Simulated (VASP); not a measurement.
# Si (P6_3/mmc) in VASP: notebook

Si is run at these levels: PBEsol; tasks: relaxation of shape and atoms at fixed volume.

All numbers are computed with VASP 6.6.1; they aren't measurements. Logs are shortened: lines on timing, memory, paths and dates and some standing lists are left out, and cuts for length are marked.

**1. The cell of the first run**

Symmetry: P6_3/mmc, No. 194, hexagonal system. Conventional cell: a = 2.437 Å, b = 2.437 Å, c = 4.124 Å, α = 90.00°, β = 90.00°, γ = 120.00°. Si (site symmetry -6m2) has 12 Si at 2.44 to 2.50 Å within 3.2 Å.

This isn't the form of Si at room conditions, which is diamond.

**2. Relaxation of shape and atoms at fixed volume, PBEsol (10.60 Å³/atom)**

The input, INCAR:

```
SYSTEM = Si
ALGO     = Normal         ! electronic algorithm
EDIFF    = 1E-7           ! SCF threshold, eV
EDIFFG   = -0.01          ! ionic threshold
ENCUT    = 600            ! plane-wave cutoff, eV
GGA      = PS             ! functional
IBRION   = 2              ! ionic algorithm
ISIF     = 4              ! what is computed and relaxed
ISMEAR   = 0              ! smearing method
LASPH    = .True.         ! aspherical terms in the spheres
LCHARG   = .False.        ! write CHGCAR
LREAL    = .False.        ! projectors in reciprocal space
LWAVE    = .False.        ! write WAVECAR
NELM     = 80             ! most SCF steps
NSW      = 60             ! ionic steps
PREC     = Accurate       ! precision mode
SIGMA    = 0.05           ! smearing width, eV
```

The input, KPOINTS:

```
k-points
0
Gamma
  20 20 12
  0 0 0
```

The input, POSCAR:

```
Si
1.0
    2.4366876177      0.0000000000      0.0000000000
   -1.2183438088      2.1102333780      0.0000000000
    0.0000000000      0.0000000000      4.1236736137
Si
2
Direct
    0.3333333333      0.6666666667      0.2500000000
    0.6666666667      0.3333333333      0.7500000000
```

Potentials or basis: VASP PAW PBE potentials, release 64 (Si).

Command:

```console
$ cat potpaw_PBE.64/Si/POTCAR > POTCAR
$ mpirun -np 1 vasp_std > vasp.out
```

OUTCAR:

```text
SYSTEM = Si
   EDIFF = 1E-7
   EDIFFG = -0.01
   ENCUT = 600
   GGA = PS
   IBRION = 2
   ISIF = 4
   ISMEAR = 0
   LASPH = .True.
   LREAL = .False.
   NELM = 80
   NSW = 60
   PREC = Accurate

 ion  position               nearest neighbor table
   1  0.333  0.667  0.250-   2 2.50   2 2.50   2 2.50   2 2.50   2 2.50   2 2.50
   2  0.667  0.333  0.750-   1 2.50   1 2.50   1 2.50   1 2.50   1 2.50   1 2.50

  LATTYP: Found a hexagonal cell.
 ALAT       =     2.4366876177
 C/A-ratio  =     1.6923275613

  Lattice vectors:

 A1 = (   2.4366876177,   0.0000000000,   0.0000000000)
 A2 = (  -1.2183438088,   2.1102333780,   0.0000000000)
 A3 = (   0.0000000000,   0.0000000000,   4.1236736137)

Analysis of symmetry for initial positions (statically):
=====================================================================
 Subroutine PRICEL returns:
 Original cell was already a primitive cell.

 Routine SETGRP: Setting up the symmetry group for a
 hexagonal supercell.

 Subroutine GETGRP returns: Found 24 space group operations
 (whereof 12 operations were pure point group operations)
 out of a pool of 24 trial point group operations.

The static configuration has the point symmetry D_3d.
 The point group associated with its full space group is D_6h.

Analysis of symmetry for dynamics (positions and initial velocities):
=====================================================================
 Subroutine PRICEL returns:
 Original cell was already a primitive cell.

 Routine SETGRP: Setting up the symmetry group for a
 hexagonal supercell.

 Subroutine GETGRP returns: Found 24 space group operations
 (whereof 12 operations were pure point group operations)
 out of a pool of 24 trial point group operations.

The dynamic configuration has the point symmetry D_3d.
 The point group associated with its full space group is D_6h.

 Subroutine INISYM returns: Found 24 space group operations
 (whereof 12 operations are pure point group operations),
 and found     1 'primitive' translations

----------------------------------------------------------------------------------------

                                     Primitive cell

  volume of cell :      21.2038

  direct lattice vectors                    reciprocal lattice vectors
     2.436687618  0.000000000  0.000000000     0.410393188  0.236940618  0.000000000
    -1.218343809  2.110233378  0.000000000     0.000000000  0.473881235  0.000000000
     0.000000000  0.000000000  4.123673614     0.000000000  0.000000000  0.242502219

  length of vectors
     2.436687618  2.436687618  4.123673614     0.473881235  0.473881235  0.242502219

  position of ions in fractional coordinates (direct lattice)
     0.333333333  0.666666667  0.250000000
     0.666666667  0.333333333  0.750000000

  ion indices of the primitive-cell ions
   primitive index   ion index
                 1           1
                 2           2

----------------------------------------------------------------------------------------

 KPOINTS: k-points

Automatic generation of k-mesh.
 Grid dimensions read from file:
 generate k-points for:   20   20   12

 Generating k-lattice:

  Cartesian coordinates                     Fractional coordinates (reciprocal lattice)
     0.020519659  0.011847031  0.000000000     0.050000000  0.000000000  0.000000000
     0.000000000  0.023694062  0.000000000     0.000000000  0.050000000  0.000000000
     0.000000000  0.000000000  0.020208518     0.000000000  0.000000000  0.083333333

  Length of vectors
     0.023694062  0.023694062  0.020208518

  Shift w.r.t. Gamma in fractional coordinates (k-lattice)
     0.000000000  0.000000000  0.000000000

 Subroutine IBZKPT returns following result:
 ===========================================

 Found    308 irreducible k-points:

 Following reciprocal coordinates:
            Coordinates               Weight
  0.000000  0.000000  0.000000      1.000000
  0.050000  0.000000  0.000000      6.000000
  0.100000 -0.000000  0.000000      6.000000
  0.150000  0.000000  0.000000      6.000000
  0.200000 -0.000000  0.000000      6.000000
  0.250000  0.000000  0.000000      6.000000
[... 16 lines left out ...]
  0.200000  0.100000  0.000000     12.000000
  0.250000  0.100000  0.000000     12.000000
 [... further k-points ...]
   k-points           NKPTS =    308   k-points in BZ     NKDIM =    308   number of bands    NBANDS=      8
   number of dos      NEDOS =    301   number of ions     NIONS =      2
   total plane-waves  NPLWV =  14400
   dimension x,y,z NGX =    20 NGY =   20 NGZ =   36
   dimension x,y,z NGXF=    40 NGYF=   40 NGZF=   72
   ions per type =               2
   NGX,Y,Z   is equivalent  to a cutoff of  13.65, 13.65, 14.51 a.u.
   NGXF,Y,Z  is equivalent  to a cutoff of  27.29, 27.29, 29.03 a.u.
 SYSTEM =  Si
   PREC   = accura    normal or accurate (medium, high low for compatibility)
   ISTART =      0    job   : 0-new  1-cont  2-samecut
   ICHARG =      2    charge: 1-file 2-atom 10-const
   ISPIN  =      1    spin polarized calculation?
   LNONCOLLINEAR =      F non collinear calculations
   LSORBIT =      F    spin-orbit coupling
   LASPH  =      T    aspherical Exc in radial PAW
   ENCUT  =  600.0 eV  44.10 Ry    6.64 a.u.   4.87  4.87  8.24*2*pi/ulx,y,z
   NELM   =     80;   NELMIN=  2; NELMDL= -5     # of ELM steps
   EDIFF  = 0.1E-06   stopping-criterion for ELM
   LREAL  =      F    real-space projection
   EDIFFG = -.1E-01   stopping-criterion for IOM
   NSW    =     60    number of steps for IOM
   IBRION =      2    ionic relax: 0-MD 1-quasi-New 2-CG
   NFREE  =      1    steps in history (QN), initial steepest desc. (CG)
   ISIF   =      4    stress and relaxation
   ISYM   =      2    0-nonsym 1-usesym 2-fastsym
   POTIM  = 0.5000    time-step for ionic-motion
   TEBEG  =    0.0;   TEEND  =   0.0 temperature during run
   PSTRESS=    0.0 pullay stress
   NELECT =       8.0000    total number of electrons
   NUPDOWN=      -1.0000    fix difference up-down
   EMIN   =  10.00;   EMAX   =-10.00  energy-range for DOS
   EFERMI =   0.00;   METHOD = LEGACY
   ISMEAR =     0;   SIGMA  =   0.05  broadening in eV -4-tet -1-fermi 0-gaus
   EFERMI_NEDOS =   21; number of points for ismear=-14 and -15
   IALGO  =     38    algorithm
   IMIX   =      4    mixing-type and parameters
     AMIX     =   0.40;   BMIX     =  1.00
     AMIX_MAG =   1.60;   BMIX_MAG =  1.00
  volume/ion in A,a.u.               =      10.60        71.55
  Fermi-wavevector in a.u.,A,eV,Ry     =   1.182951  2.235453 19.039614  1.399372
  Thomas-Fermi vector in A             =   2.319195
   LORBIT       =      0    0 simple, 1 ext, 2 COOP (PROOUT), +10 PAW based schemes
   GGA     = PS    functional components
   LHFCALC =     F    Hartree Fock is set to
   AEXX    =    0.0000 exact exchange contribution
   IVDW    =     0    specifies the selected vdW correction
   LEPSILON=     F    determine dielectric tensor
   LRPA    =     F    only Hartree local field effects (RPA)
 conjugate gradient relaxation of ions
 non-spin polarized calculation
 Gauss-broadening in eV      SIGMA  =   0.05
  energy-cutoff  :      600.00
  volume of cell :       21.20
 maximum number of plane-waves:       730
 NGX is ok and might be reduce to    20
   NGX =  9   NGY =  9   NGZ = 17

--------------------------------------- Ionic step        1  -------------------------------------------

 number of electron       8.0000000 magnetization

 Free energy of the ion-electron system (eV)
  ---------------------------------------------------
  ext. energy  EPLUGINS =         0.00000000
  ---------------------------------------------------
  free energy    TOTEN  =        -9.93798794 eV

  energy without entropy =       -9.93732479  energy(sigma->0) =       -9.93765636

------------------------ aborting loop because EDIFF is reached ----------------------------------------

  FORCE on cell =-STRESS in cart. coord.  units (eV):
  Direction    XX          YY          ZZ          XY          YZ          ZX
  --------------------------------------------------------------------------------------
  -------------------------------------------------------------------------------------
  Total        6.6850897      6.6850897      6.4299775      0.0000000      0.0000000      0.0000000
  in kB      505.1300378    505.1300378    485.8535785      0.0000000      0.0000000      0.0000000
  external PRESSURE =     498.7045514 kB  Pullay stress =       0.0000000 kB

 VOLUME and BASIS-vectors are now :
 -----------------------------------------------------------------------------
  energy-cutoff  :      600.00
  volume of cell :       21.20
      direct lattice vectors                 reciprocal lattice vectors
     2.436687618  0.000000000  0.000000000     0.410393188  0.236940618  0.000000000
    -1.218343809  2.110233378  0.000000000     0.000000000  0.473881235  0.000000000
     0.000000000  0.000000000  4.123673614     0.000000000  0.000000000  0.242502219
[... 37 lines left out ...]
 POSITION                                       TOTAL-FORCE (eV/Angst)
 -----------------------------------------------------------------------------------
     -0.00000      1.40971      1.02669         0.000000      0.000000      0.000000
      1.22085      0.70486      3.08008        -0.000000     -0.000000      0.000000
 -----------------------------------------------------------------------------------
    total drift:                                0.000000     -0.000000     -0.000000

  FREE ENERGIE OF THE ION-ELECTRON SYSTEM (eV)
  ---------------------------------------------------
  free  energy   TOTEN  =        -9.9382347237 eV

  energy  without entropy=       -9.9375816153  energy(sigma->0) =       -9.93790817

--------------------------------------- Ionic step        3  -------------------------------------------

 number of electron       8.0000000 magnetization

 Free energy of the ion-electron system (eV)
  ---------------------------------------------------
  ext. energy  EPLUGINS =         0.00000000
  ---------------------------------------------------
  free energy    TOTEN  =        -9.93832063 eV

  energy without entropy =       -9.93768908  energy(sigma->0) =       -9.93800485

 E-fermi :  14.6959     XC(G=0): -12.5386

 val. band max:       14.6859132190   @ k =   0.4000   0.1000   0.0000
 cond. band min:      14.7083904214   @ k =   0.4000   0.1000   0.1667
 fundamental gap:      0.0224772024
 Fermi energy:        14.6958921765

 k-point     1 :       0.0000    0.0000    0.0000
  band No.  band energies     occupation
      1      -2.8843      2.00000
      2       5.4105      2.00000
      3       5.5909      2.00000
      4      26.1404      0.00000
      5      26.1404      0.00000
      6      26.5235      0.00000
      7      26.5235      0.00000
      8      26.7848      0.00000

 k-point     2 :       0.0500    0.0000    0.0000
  band No.  band energies     occupation
      1      -2.8031      2.00000
      2       5.4863      2.00000
      3       5.6692      2.00000
      4      24.2934      0.00000
      5      25.0229      0.00000
      6      26.2511      0.00000
      7      27.7382      0.00000
      8      27.7707      0.00000
[... 221 lines left out ...]
 k-point    23 :       0.2000    0.1000    0.0000
  band No.  band energies     occupation
      1      -0.6246      2.00000
      2       7.5312      2.00000
      3       7.7181      2.00000
      4      15.0073      0.00000
      5      17.8520      0.00000
      6      22.5841      0.00000
      7      22.6983      0.00000
      8      25.4583      0.00000

 k-point    24 :       0.2500    0.1000    0.0000
  band No.  band energies     occupation
      1       0.2543      2.00000
      2       8.3629      2.00000
      3       8.4816      2.00000
      4      12.9185      2.00000
      5      17.1272      0.00000
      6      20.4997      0.00000
      7      20.8575      0.00000
      8      24.9316      0.00000

 [... further k-points ...]

------------------------ aborting loop because EDIFF is reached ----------------------------------------

  FORCE on cell =-STRESS in cart. coord.  units (eV):
  Direction    XX          YY          ZZ          XY          YZ          ZX
  --------------------------------------------------------------------------------------
  -------------------------------------------------------------------------------------
  Total        6.6001788      6.6001788      6.6028673      0.0000000      0.0000000      0.0000000
  in kB      498.7141074    498.7141074    498.9172531      0.0000000      0.0000000      0.0000000
  external PRESSURE =     498.7818226 kB  Pullay stress =       0.0000000 kB

 VOLUME and BASIS-vectors are now :
 -----------------------------------------------------------------------------
  energy-cutoff  :      600.00
  volume of cell :       21.20
      direct lattice vectors                 reciprocal lattice vectors
     2.439954671  0.000000000  0.000000000     0.409843679  0.236623359  0.000000000
    -1.219977336  2.113062729  0.000000000    -0.000000000  0.473246717 -0.000000000
    -0.000000000  0.000000000  4.112637963     0.000000000 -0.000000000  0.243152937

 POSITION                                       TOTAL-FORCE (eV/Angst)
 -----------------------------------------------------------------------------------
     -0.00000      1.40871      1.02816         0.000000     -0.000000      0.000000
      1.21998      0.70435      3.08448        -0.000000      0.000000      0.000000
 -----------------------------------------------------------------------------------
    total drift:                                0.000000     -0.000000     -0.000000

  FREE ENERGIE OF THE ION-ELECTRON SYSTEM (eV)
  ---------------------------------------------------
  free  energy   TOTEN  =        -9.9383206304 eV

  energy  without entropy=       -9.9376890765  energy(sigma->0) =       -9.93800485

 reached required accuracy - stopping structural energy minimisation
```

Run time: 78 s. Hardware: 1 thread of AMD EPYC 7R43 (Zen 3), shared host; peak memory 0.14 GiB.

Results:

| Item | Value |
| --- | --- |
| Free energy | -9.9383 eV |
| Energy gained by relaxing | 0.2 meV/atom |
| Ionic steps | 3 |
| Pressure after relaxing | 49.9 GPa |
| Band gap on the k mesh | zero (bands 4 and 5 overlap by 15.07 eV) |

The path:
| step | energy change (eV) | largest force (eV/Å) | pressure (GPa) | volume (Å³) |
| --- | --- | --- | --- | --- |
| 1 | 0.0000 | 0.0000 | 49.87 | 21.20 |
| 2 | -0.0002 | 0.0000 | 49.89 | 21.20 |
| 3 | -0.0003 | 0.0000 | 49.88 | 21.20 |

Final structure:
```xyz
2
Lattice="2.4400 0.0000 0.0000 -1.2200 2.1131 0.0000 0.0000 0.0000 4.1126" Properties=species:S:1:pos:R:3 pbc="T T T"
Si    0.0000    1.4087    1.0282
Si    1.2200    0.7044    3.0845
```

Levels at points of the mesh, in eV from the Fermi level:
```csv
k point,band 1,band 2,band 3,band 4,band 5,band 6,band 7,band 8
"(0.00, 0.00, 0.00)",-17.58,-9.29,-9.10,11.44,11.44,11.83,11.83,12.09
"(0.50, 0.00, 0.00)",-9.73,-9.61,-2.26,-1.81,-1.04,-0.80,4.84,7.27
"(0.00, 0.00, 0.50)",-15.45,-15.45,0.78,0.78,12.82,12.82,12.82,12.82
"(0.50, 0.00, 0.50)",-8.15,-8.15,-6.97,-6.97,6.64,6.64,6.81,6.81
```

Caveat: the PAW data sets were made with another functional, which shifts forces and pressure a little.

**3. Relaxation of shape and atoms at fixed volume, PBEsol (12.83 Å³/atom)**

This run uses another cell than the first one, of 12.83 Å³/atom.

The input, INCAR:

```
SYSTEM = Si
  PREC = Accurate
  ENCUT = 600
  EDIFF = 1E-6
  ISMEAR = 0
  SIGMA = 0.05
  LREAL = .FALSE.
  LASPH = .TRUE.
  NELM = 80
  ALGO = Normal
  ISIF = 4
  LWAVE = .FALSE.
  LCHARG = .FALSE.
  GGA = PS
  IBRION = 2
  NSW = 60
  EDIFFG = -0.01
```

The input, KPOINTS:

```
Automatic mesh
0
G
  20 20 10
  0 0 0
```

The input, POSCAR:

```
Si
1.0
    2.5924461851      0.0000000000      0.0000000000
   -1.2962230925      2.2451242542      0.0000000000
    0.0000000000      0.0000000000      4.4100014455
Si
2
Direct
    0.3333333333      0.6666666667      0.2500000000
    0.6666666667      0.3333333333      0.7500000000
```

Potentials or basis: VASP PAW PBE potentials, release 64 (Si).

Command:

```console
$ cat potpaw_PBE.64/Si/POTCAR > POTCAR
$ mpirun -np 1 vasp_std > vasp.out
```

Wall time 68 s (1 thread of AMD EPYC 7R43 (Zen 3), shared host); peak memory 0.15 GiB.

It converged, with:

```
Free energy               : -10.6810 eV
Energy gained by relaxing : 0.0 meV/atom
Ionic steps               : 2
Pressure after relaxing   : 9.7 GPa
Band gap on the k mesh    : zero (bands 4 and 5 overlap by 13.55 eV)
```

Stress tensor (GPa, compression positive):
```
9.66 0.00 0.00
0.00 9.66 0.00
0.00 0.00 9.74
```

Final structure:
```
CELL_PARAMETERS angstrom
2.59414 0.00000 0.00000
-1.29707 2.24659 0.00000
0.00000 0.00000 4.40426
ATOMIC_POSITIONS crystal
Si 0.33333 0.66667 0.25000
Si 0.66667 0.33333 0.75000
```

Levels at points of the mesh, in eV from the Fermi level:
```tsv
k point	band 1	band 2	band 3	band 4	band 5	band 6	band 7	band 8
(0.00, 0.00, 0.00)	-15.60	-8.53	-7.93	9.82	9.82	10.86	10.86	11.25
(0.50, 0.00, 0.00)	-8.73	-8.31	-1.94	-1.82	-1.26	-0.36	4.11	6.27
(0.00, 0.00, 0.50)	-13.73	-13.73	0.58	0.58	11.32	11.32	11.32	11.32
(0.50, 0.00, 0.50)	-7.05	-7.05	-6.36	-6.36	5.71	5.71	6.34	6.34
```

Caveat: the PAW data sets were made with another functional, which shifts forces and pressure a little.
